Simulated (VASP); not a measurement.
**KF: single point with PBE**

Crystal: KF.

```xyz
2
Lattice="0.0000 2.6544 2.6544 2.6544 0.0000 2.6544 2.6544 2.6544 0.0000" Properties=species:S:1:pos:R:3 pbc="T T T"
K     0.0000    0.0000    0.0000
F     2.6544    2.6544    2.6544
```

The cell is a database's computed one.

```json
{
 "Program": "VASP 6.6.1",
 "Task": "single point",
 "Functional": "PBE",
 "Potentials or basis": "VASP PAW PBE potentials, release 64 (K_sv, F)",
 "Cutoff": "520 eV",
 "k mesh": "5 × 7 × 2",
 "Occupations": "gaussian, width 0.1 eV",
 "Spin": "no spin polarisation",
 "Dipole correction": "no",
 "Further INCAR settings": "ALGO = Normal; EDIFF = 1e-06; NBANDS = 15; ISYM = 0"
}
```

- Pressure: 2.2 GPa
- Band gap on the k mesh: 6.27 eV, direct

Levels at points of the mesh, in eV from the valence-band top:
| k point | band 6 | band 7 | band 8 | band 9 | band 10 | band 11 |
| --- | --- | --- | --- | --- | --- | --- |
| (0.00, 0.00, 0.00) | 0.00 | 0.00 | 0.00 | 6.27 | 10.73 | 10.73 |
| (0.00, 0.00, 0.50) | -0.82 | -0.37 | -0.36 | 9.15 | 10.75 | 12.16 |

Run time: 26 s on 1 thread of Intel(R) Xeon(R) Platinum 8375C CPU @ 2.90GHz (Ice Lake), on a shared host, peak memory 0.15 GiB.

Caveat: the k mesh is coarse (spacing up to 1.02 Å⁻¹), so the values aren't converged; the run breaks the cell's symmetry a little. A hybrid or GW would open this gap; PBE tends to underestimate it.
